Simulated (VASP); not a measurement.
# NaAl15N15 (a cell with a defect) in VASP: a series of runs

The runs below take NaAl15N15 (a cell with a defect) through single point, with PBE.

All numbers are computed with VASP 6.6.1; they aren't measurements. Logs are shortened: lines on timing, memory, paths and dates and some standing lists are left out, and cuts for length are marked.

## 1. The cell of the first run

The cell holds a defect, 31 atoms: a = 6.260 Å, b = 6.260 Å, c = 10.035 Å, α = 90.00°, β = 90.00°, γ = 120.00°.

## 2. Single point, PBE, collinear spin

INCAR

```
SYSTEM = NaAl15N15
PREC = Accurate
ENCUT = 520
EDIFF = 1E-6
ISMEAR = 0
SIGMA = 0.01
LREAL = Auto
LASPH = .True.
NELM = 200
ALGO = Normal
ISIF = 2
LWAVE = .False.
LCHARG = .False.
ISPIN = 2
MAGMOM = 0.02 0 0 0 0.01 0 0 0 0.01 0 0 0 0 0 0 0.02 0.02 0 0.01 0.04 0.02 0 0.02 0.03 0.02 0 0.02 0.07 0 0 0
LORBIT = 11
NUPDOWN = 1.0
GGA = PE
NBANDS = 88
GGA_COMPAT = .False.
ISYM = -1
```

KPOINTS

```
explicit points
1
Reciprocal
  0.25000000   0.25000000   0.25000000 1
```

POSCAR

```
NaAl15N15
1.0
    6.2595139102      0.0000000601      0.0000000000
   -3.1297570100      5.4208980298      0.0000000000
    0.0000000000      0.0000000000     10.0348065900
Al Na N
15 1 15
Direct
    0.3340206318      0.1655354778      0.2252863606
    0.3315192324      0.1687357612      0.7545435226
    0.1642544805      0.3356957951      0.9939399097
    0.3348741109      0.6699854916      0.2507759632
    0.1544234471      0.7990552366      0.5051430492
    0.3318582218      0.6628749132      0.7518851069
    0.1626169430      0.8306444799      0.9991211437
    0.8300218093      0.1650350322      0.2507161131
    0.7021274730      0.3460800928      0.5052821654
    0.8369716222      0.1680818466      0.7519543810
    0.6692456277      0.3373233720      0.9991758167
    0.8302862093      0.6691705268      0.2511361829
    0.6601130503      0.8398407286      0.5012744807
    0.8298215742      0.6708010969      0.7503452997
    0.6647149096      0.8351357623      1.0004794000
    0.1939305587      0.3060958066      0.4913972671
    0.1668359808      0.3337205429      0.1890106793
    0.3335058180      0.1664472143      0.9459719001
    0.1681576020      0.3314388720      0.7109684769
    0.3446952499      0.6948664271      0.4329212799
    0.1612055176      0.8282058795      0.1891696941
    0.3321131460      0.6730079643      0.9425493206
    0.1671099832      0.8347305352      0.6904887163
    0.8051161879      0.1550436694      0.4328566495
    0.6710792207      0.3379265826      0.1892548384
    0.8268653994      0.1677388466      0.9425839604
    0.6660122311      0.3337183698      0.6904966643
    0.8296221836      0.6703101802      0.4419505040
    0.6676735605      0.8321016690      0.1880265287
    0.8303603374      0.6696042782      0.9389894351
    0.6655143502      0.8343808786      0.6919228800
```

Potentials or basis: VASP PAW PBE potentials, release 64 (Al, Na_pv, N).

The run is started by

```sh
$ cat potpaw_PBE.64/Al/POTCAR potpaw_PBE.64/Na_pv/POTCAR potpaw_PBE.64/N/POTCAR > POTCAR
$ mpirun -np 1 vasp_std > vasp.out
```

OUTCAR:

```text
SYSTEM = NaAl15N15
   PREC = Accurate
   ENCUT = 520
   EDIFF = 1E-6
   ISMEAR = 0
   LREAL = Auto
   LASPH = .True.
   NELM = 200
   ISIF = 2
   ISPIN = 2
   LORBIT = 11
   NUPDOWN = 1.0
   GGA = PE
   ISYM = -1

 ion  position               nearest neighbor table
   1  0.334  0.166  0.225-  17 1.85  25 1.86  21 1.86   7 2.91  11 2.91   3 2.96  16 3.07   4 3.12
                             8 3.12  12 3.14  12 3.14   8 3.16   4 3.17
   2  0.332  0.169  0.755-  19 1.82  18 1.92  23 1.92  27 1.92   3 3.01  16 3.03  11 3.06   7 3.06
                             6 3.09  10 3.09  14 3.13  14 3.13  10 3.17   6 3.17   5 3.21   9 3.21
   3  0.164  0.336  0.994-  18 1.90  22 1.90  26 1.90  17 1.96   1 2.96  10 3.01   6 3.01   2 3.01
                             7 3.10  11 3.10  15 3.13  15 3.13   8 3.15   4 3.15  11 3.16   7 3.16
   4  0.335  0.670  0.251-  20 1.83  21 1.90  29 1.91  17 1.93   5 3.06  13 3.07  15 3.08   8 3.10
                            12 3.10   7 3.10   1 3.12   3 3.15  12 3.16   8 3.16   1 3.17
   5  0.154  0.799  0.505-  20 1.77  23 1.87  28 1.88   9 2.83   6 3.01  14 3.03  13 3.05   4 3.06
                            16 3.06  12 3.10   2 3.21  13 3.23
   6  0.332  0.663  0.752-  19 1.84  31 1.91  22 1.91  23 1.93   5 3.01   3 3.01  15 3.08   7 3.08
                            13 3.08   2 3.09  14 3.09  10 3.10  10 3.16   2 3.17  14 3.17
   7  0.163  0.831  0.999-  22 1.86  18 1.90  30 1.90  21 1.91   1 2.91   2 3.06  14 3.08   6 3.08
                            11 3.09   3 3.10   4 3.10  12 3.11  15 3.13  15 3.13   3 3.16  11 3.17
   8  0.830  0.165  0.251-  24 1.83  25 1.90  29 1.91  17 1.93   9 3.06  13 3.07  15 3.08   4 3.10
                            11 3.10  12 3.10   1 3.12   3 3.15  12 3.15   4 3.16   1 3.16
   9  0.702  0.346  0.505-  24 1.77  27 1.87  28 1.88   5 2.83  10 3.00  14 3.03  13 3.05   8 3.06
                            16 3.07  12 3.10   2 3.21  13 3.23
  10  0.837  0.168  0.752-  19 1.84  31 1.91  26 1.91  27 1.93   9 3.00   3 3.01  15 3.08  11 3.08
                            13 3.08  14 3.09   2 3.09   6 3.10   6 3.16   2 3.17  14 3.17
  11  0.669  0.337  0.999-  26 1.86  18 1.90  30 1.90  25 1.91   1 2.91   2 3.06  10 3.08  14 3.08
                             7 3.09  12 3.10   8 3.10   3 3.10  15 3.13  15 3.13   3 3.16   7 3.17
  12  0.830  0.669  0.251-  29 1.87  21 1.90  25 1.90  28 1.91  15 3.09   9 3.10   5 3.10  11 3.10
                             4 3.10   8 3.10   7 3.11  13 3.12   1 3.14   1 3.14   8 3.15   4 3.16
  13  0.660  0.840  0.501-  24 1.84  20 1.84  31 1.91  28 1.93   5 3.05   9 3.05   4 3.07   8 3.07
                             6 3.08  10 3.08  14 3.10  12 3.12   5 3.23   9 3.23
  14  0.830  0.671  0.750-  31 1.87  30 1.89  27 1.92  23 1.92   9 3.03   5 3.03   7 3.08  15 3.08
                            11 3.08  10 3.09   6 3.09  13 3.10   2 3.13   2 3.13   6 3.17  10 3.17
  15  0.665  0.835  0.000-  29 1.88  26 1.89  22 1.89  30 1.90  10 3.08   6 3.08  14 3.08   8 3.08
                             4 3.08  12 3.09   7 3.13  11 3.13   3 3.13  11 3.13   3 3.13   7 3.13
  16  0.194  0.306  0.491-  20 2.20  24 2.20  19 2.22   2 3.03   5 3.06   9 3.07   1 3.07
  17  0.167  0.334  0.189-   1 1.85   4 1.93   8 1.93   3 1.96
  18  0.334  0.166  0.946-  11 1.90   7 1.90   3 1.90   2 1.92
  19  0.168  0.331  0.711-   2 1.82  10 1.84   6 1.84  16 2.22
  20  0.345  0.695  0.433-   5 1.77   4 1.83  13 1.84  16 2.20
  21  0.161  0.828  0.189-   1 1.86  12 1.90   4 1.90   7 1.91
  22  0.332  0.673  0.943-   7 1.86  15 1.89   3 1.90   6 1.91
  23  0.167  0.835  0.690-   5 1.87   2 1.92  14 1.92   6 1.93
  24  0.805  0.155  0.433-   9 1.77   8 1.83  13 1.84  16 2.20
  25  0.671  0.338  0.189-   1 1.86  12 1.90   8 1.90  11 1.91
  26  0.827  0.168  0.943-  11 1.86  15 1.89   3 1.90  10 1.91
  27  0.666  0.334  0.690-   9 1.87  14 1.92   2 1.92  10 1.93
  28  0.830  0.670  0.442-   9 1.88   5 1.88  12 1.91  13 1.93
  29  0.668  0.832  0.188-  12 1.87  15 1.88   4 1.91   8 1.91
  30  0.830  0.670  0.939-  14 1.89  15 1.90   7 1.90  11 1.90
  31  0.666  0.834  0.692-  14 1.87   6 1.91  10 1.91  13 1.91

IMPORTANT INFORMATION: All symmetrisations will be switched off!
NOSYMM: (Re-)initialisation of all symmetry stuff for point group C_1.

----------------------------------------------------------------------------------------

                                     Primitive cell

  volume of cell :     340.5029

  direct lattice vectors                    reciprocal lattice vectors
     6.259513910  0.000000060  0.000000000     0.159756813  0.092235641  0.000000000
    -3.129757010  5.420898030  0.000000000    -0.000000002  0.184471279  0.000000000
     0.000000000  0.000000000 10.034806590     0.000000000  0.000000000  0.099653141

  length of vectors
     6.259513910  6.259513910 10.034806590     0.184471279  0.184471279  0.099653141

  position of ions in fractional coordinates (direct lattice)
     0.334020632  0.165535478  0.225286361
     0.331519232  0.168735761  0.754543523
     0.164254480  0.335695795  0.993939910
     0.334874111  0.669985492  0.250775963
     0.154423447  0.799055237  0.505143049
     0.331858222  0.662874913  0.751885107
[... 23 lines left out ...]
     0.830360337  0.669604278  0.938989435
     0.665514350  0.834380879  0.691922880

  ion indices of the primitive-cell ions
   primitive index   ion index
                 1           1
                 2           2
                 3           3
                 4           4
[... 63 lines left out ...]
   ISIF   =      2    stress and relaxation
   ISYM   =     -1    0-nonsym 1-usesym 2-fastsym
   POTIM  = 0.5000    time-step for ionic-motion
   TEBEG  =    0.0;   TEEND  =   0.0 temperature during run
   PSTRESS=    0.0 pullay stress
   NELECT =     127.0000    total number of electrons
   NUPDOWN=       1.0000    fix difference up-down
   EMIN   =  10.00;   EMAX   =-10.00  energy-range for DOS
   EFERMI =   0.00;   METHOD = LEGACY
   ISMEAR =     0;   SIGMA  =   0.01  broadening in eV -4-tet -1-fermi 0-gaus
   EFERMI_NEDOS =   21; number of points for ismear=-14 and -15
   IALGO  =     38    algorithm
   IMIX   =      4    mixing-type and parameters
     AMIX     =   0.40;   BMIX     =  1.00
     AMIX_MAG =   1.60;   BMIX_MAG =  1.00
  volume/ion in A,a.u.               =      10.98        74.12
  Fermi-wavevector in a.u.,A,eV,Ry     =   1.178426  2.226903 18.894257  1.388689
  Thomas-Fermi vector in A             =   2.314755
   LORBIT       =     11    0 simple, 1 ext, 2 COOP (PROOUT), +10 PAW based schemes
   GGA     = PE    functional components
   LHFCALC =     F    Hartree Fock is set to
   AEXX    =    0.0000 exact exchange contribution
   IVDW    =     0    specifies the selected vdW correction
   LEPSILON=     F    determine dielectric tensor
   LRPA    =     F    only Hartree local field effects (RPA)
 spin polarized calculation
 Gauss-broadening in eV      SIGMA  =   0.01
  energy-cutoff  :      520.00
  volume of cell :      340.50
 maximum number of plane-waves:      9148
 NGX is ok and might be reduce to    48
   NGX = 23   NGY = 23   NGZ = 37

 number of electron     126.9999999 magnetization       1.0000104

 Free energy of the ion-electron system (eV)
  ---------------------------------------------------
  ext. energy  EPLUGINS =         0.00000000
  ---------------------------------------------------
  free energy    TOTEN  =      -222.17241698 eV

  energy without entropy =     -222.17241698  energy(sigma->0) =     -222.17241698

 E-fermi :   6.2172     XC(G=0): -10.6642

 val. band max:        6.8636228315   @ k =   0.2500   0.2500   0.2500
 cond. band min:       8.0452854402   @ k =   0.2500   0.2500   0.2500
 fundamental gap:      1.1816626086
 Fermi energy:         6.9858158496

 spin component 1

 k-point     1 :       0.2500    0.2500    0.2500
  band No.  band energies     occupation
      1     -15.3709      1.00000
      2     -15.3514      1.00000
      3     -15.3139      1.00000
      4      -9.0094      1.00000
      5      -8.6264      1.00000
      6      -8.4482      1.00000
[... 67 lines left out ...]
     74      12.2131      0.00000
     75      12.3818      0.00000
 Fermi energy:         6.2172163407

 spin component 2

 k-point     1 :       0.2500    0.2500    0.2500
  band No.  band energies     occupation
      1     -15.3302      1.00000
      2     -15.3185      1.00000
      3     -15.2976      1.00000
      4      -8.9914      1.00000
      5      -8.5906      1.00000
      6      -8.4297      1.00000
[... 67 lines left out ...]
     74      12.2676      0.00000
     75      12.4299      0.00000
 [bands above 75 left out]

------------------------ aborting loop because EDIFF is reached ----------------------------------------

  FORCE on cell =-STRESS in cart. coord.  units (eV):
  Direction    XX          YY          ZZ          XY          YZ          ZX
  --------------------------------------------------------------------------------------
  -------------------------------------------------------------------------------------
  Total        8.7490974      2.1955080     12.8432646     -5.7373959      0.3258609     -0.0965471
  in kB       41.1673563     10.3305809     60.4317480    -26.9963184      1.5332816     -0.4542857
  external PRESSURE =      37.3098951 kB  Pullay stress =       0.0000000 kB

 VOLUME and BASIS-vectors are now :
 -----------------------------------------------------------------------------
  energy-cutoff  :      520.00
  volume of cell :      340.50
      direct lattice vectors                 reciprocal lattice vectors
     6.259513910  0.000000060  0.000000000     0.159756813  0.092235641  0.000000000
    -3.129757010  5.420898030  0.000000000    -0.000000002  0.184471279  0.000000000
     0.000000000  0.000000000 10.034806590     0.000000000  0.000000000  0.099653141

 POSITION                                       TOTAL-FORCE (eV/Angst)
 -----------------------------------------------------------------------------------
      1.57272      0.89735      2.26071        -0.002292      0.000757     -0.012223
      1.54705      0.91470      7.57170         0.005307     -0.003830     -0.003186
     -0.02249      1.81977      9.97399        -0.002004      0.001888     -0.003660
     -0.00074      3.63192      2.51649        -0.003842     -0.003814     -0.004161
     -1.53423      4.33160      5.06901        -0.002773      0.002969      0.007209
      0.00263      3.59338      7.54502         0.005274     -0.000007     -0.001252
[... 23 lines left out ...]
      3.10195      3.62986      9.42258         0.001134     -0.000647     -0.003279
      1.55439      4.52309      6.94331        -0.006843      0.004235     -0.000066
 -----------------------------------------------------------------------------------
    total drift:                               -0.003293      0.000601      0.010924

  FREE ENERGIE OF THE ION-ELECTRON SYSTEM (eV)
  ---------------------------------------------------
  free  energy   TOTEN  =      -222.1724169788 eV

  energy  without entropy=     -222.1724169788  energy(sigma->0) =     -222.17241698

 total charge

# of ion       s       p       d       tot
------------------------------------------
    1        0.398   0.414   0.000   0.812
    2        0.373   0.437   0.000   0.811
    3        0.371   0.421   0.000   0.792
    4        0.373   0.437   0.000   0.810
    5        0.390   0.433   0.000   0.823
    6        0.377   0.435   0.000   0.811
[... 23 lines left out ...]
   30        1.230   2.619   0.000   3.849
   31        1.230   2.616   0.000   3.846
--------------------------------------------------
tot         24.282  51.740   0.000  76.022

 magnetization (x)

# of ion       s       p       d       tot
------------------------------------------
    1        0.007   0.028   0.000   0.035
    2        0.000  -0.000   0.000  -0.000
    3        0.000   0.001   0.000   0.001
    4       -0.000  -0.000   0.000  -0.000
    5        0.003   0.018   0.000   0.022
    6        0.000   0.000   0.000   0.001
[... 23 lines left out ...]
   30       -0.000   0.000   0.000   0.000
   31       -0.000  -0.000   0.000  -0.000
--------------------------------------------------
tot          0.038   0.293   0.000   0.331
```

Wall time 4.6 min (1 thread of Intel Xeon 6975P-C (Granite Rapids), shared host); peak memory 0.56 GiB.

Results:

```
Free energy                                           : -222.1724 eV
Pressure                                              : 3.7 GPa
Largest force                                         : 0.027 eV/Å
Net moment                                            : 1.00 μB per cell
Site moments                                          : Al +0.04, -0.00, +0.00, +0.02 (each value once); Na +0.03; N +0.02, -0.00, +0.01, +0.03, +0.00, +0.06 (each value once) μB
Valence electrons inside the program's atomic spheres : Al 0.81, 0.79, 0.82 (each value once); Na 6.15; N 3.82, 3.85, 3.84, 3.86, 3.83 (each value once)
```

Forces in eV/Å, atoms in the order of the input:
```
Al  -0.002  0.001 -0.012
Al   0.005 -0.004 -0.003
Al  -0.002  0.002 -0.004
Al  -0.004 -0.004 -0.004
Al  -0.003  0.003  0.007
Al   0.005  0.000 -0.001
Al   0.001  0.002 -0.002
Al   0.002  0.004 -0.004
Al   0.003  0.003  0.008
Al   0.002 -0.005  0.001
Al  -0.001 -0.002 -0.003
Al   0.001 -0.002  0.008
Al   0.008 -0.005 -0.008
Al   0.003 -0.002  0.000
Al  -0.004  0.003  0.005
Na   0.023 -0.013 -0.005
N   -0.004  0.003  0.011
N   -0.001  0.000  0.000
N   -0.009  0.006  0.018
N    0.005  0.016 -0.004
N    0.003 -0.003  0.000
N    0.005  0.000  0.001
N   -0.003  0.005  0.005
N   -0.015 -0.012 -0.004
N    0.004 -0.001  0.000
N    0.002 -0.004  0.001
N   -0.007  0.000  0.002
N   -0.010  0.003 -0.005
N   -0.001  0.001 -0.004
N    0.001 -0.001 -0.003
N   -0.007  0.004  0.000
```

Caveat: the total moment is fixed, so each spin has its own Fermi level.

## 3. Single point, PBE

INCAR

```
SYSTEM = NaAl15N15
PREC     = Accurate       ! precision mode
ENCUT    = 520            ! plane-wave cutoff, eV
EDIFF    = 1E-6           ! SCF threshold, eV
ISMEAR   = 0              ! smearing method
SIGMA    = 0.01           ! smearing width, eV
LREAL    = Auto         
LASPH    = .TRUE.         ! aspherical terms in the spheres
NELM     = 80             ! most SCF steps
ALGO     = Normal         ! electronic algorithm
ISIF     = 2              ! what is computed and relaxed
LWAVE    = .FALSE.        ! write WAVECAR
LCHARG   = .FALSE.        ! write CHGCAR
GGA      = PE             ! functional
NBANDS   = 84             ! bands
NELECT   = 128.0
```

KPOINTS

```
Automatic mesh
0
Gamma
  1 1 1
  0.25 0.25 0.25
```

POSCAR

```
NaAl15N15
1.0
    6.2595139102      0.0000000601      0.0000000000
   -3.1297570100      5.4208980298      0.0000000000
    0.0000000000      0.0000000000     10.0348065900
Al Na N
15 1 15
Direct
    0.3371211143      0.1626232738      0.2533073010
    0.3315822274      0.1688458538      0.7525980410
    0.1664738213      0.3333933772      0.9957491941
    0.3352993518      0.6662131759      0.2511024421
    0.1680682738      0.8275934293      0.4958667680
    0.3303170333      0.6648638536      0.7503456160
    0.1652599637      0.8338317809      1.0014087137
    0.8339949967      0.1647598468      0.2510474022
    0.6728617463      0.3321259575      0.4958398703
    0.8347578259      0.1695709192      0.7503443527
    0.6659981922      0.3346337002      1.0013851690
    0.8323402505      0.6671045461      0.2522135623
    0.6615115376      0.8385184855      0.4982835054
    0.8314372210      0.6693223720      0.7465316447
    0.6657654236      0.8340752295      0.9994695890
    0.1867647419      0.3132296002      0.4961969201
    0.1711588834      0.3298454809      0.1888538320
    0.3343341223      0.1655615531      0.9428456544
    0.1669338289      0.3323419237      0.7137485877
    0.3453096471      0.6947145170      0.4323896429
    0.1644750681      0.8291025552      0.1899904750
    0.3321216130      0.6728481335      0.9424418276
    0.1680028936      0.8366560854      0.6874725793
    0.8053037373      0.1545332023      0.4323436326
    0.6701053810      0.3345157706      0.1900525690
    0.8269794889      0.1676573209      0.9424147226
    0.6643669837      0.3331756220      0.6873668410
    0.8311951152      0.6689011247      0.4420956495
    0.6696776579      0.8302509789      0.1867638743
    0.8317626433      0.6681768267      0.9377255837
    0.6653858850      0.8343468334      0.6914221270
```

Potentials or basis: VASP PAW PBE potentials, release 64 (Al, Na_pv, N).

The run is started by

```sh
$ cat potpaw_PBE.64/Al/POTCAR potpaw_PBE.64/Na_pv/POTCAR potpaw_PBE.64/N/POTCAR > POTCAR
$ mpirun -np 1 vasp_std > vasp.out
```

Run time: 6.1 min. Hardware: 1 thread of AMD EPYC 7R43 (Zen 3), shared host; peak memory 0.42 GiB.

Results (log left out):

```
Free energy   : -214.9806 eV
Largest force : 0.315 eV/Å
```

Forces on the atoms (eV/Å):
```
Al   0.117 -0.088 -0.058
Al   0.161 -0.079  0.010
Al  -0.112  0.070 -0.054
Al   0.099 -0.001  0.062
Al   0.266  0.031  0.082
Al   0.094 -0.074 -0.026
Al  -0.124  0.071 -0.010
Al   0.068 -0.087  0.060
Al   0.099 -0.239  0.088
Al   0.110 -0.054 -0.024
Al  -0.117  0.066 -0.004
Al   0.092 -0.058 -0.108
Al  -0.278  0.148  0.008
Al   0.159 -0.090  0.060
Al  -0.116  0.065  0.020
Na  -0.022  0.016 -0.094
N   -0.171  0.038  0.183
N    0.182 -0.103  0.060
N   -0.197  0.156 -0.046
N    0.033 -0.102  0.059
N   -0.119  0.129 -0.036
N    0.214 -0.120 -0.017
N   -0.168  0.044  0.085
N    0.106  0.036  0.054
N   -0.146  0.097 -0.049
N    0.203 -0.116 -0.002
N   -0.156  0.062  0.104
N   -0.141  0.080 -0.260
N   -0.138  0.086 -0.005
N    0.161 -0.093 -0.008
N   -0.162  0.108 -0.134
```

Levels at points of the mesh, in eV from the Fermi level:
| k point | band 61 | band 62 | band 63 | band 64 | band 65 | band 66 | band 67 | band 68 |
| --- | --- | --- | --- | --- | --- | --- | --- | --- |
| (0.25, 0.25, 0.25) | -1.54 | -1.28 | -0.65 | -0.05 | 2.44 | 3.12 | 4.26 | 4.55 |

Caveat: the k points lie up to 1.16 Å⁻¹ apart; the cell carries a net charge on a neutralising background, which shifts energy and pressure; the cell is charged against a uniform background, so pressure and absolute levels hang on convention.

(Part 1 of 2 ends here.)
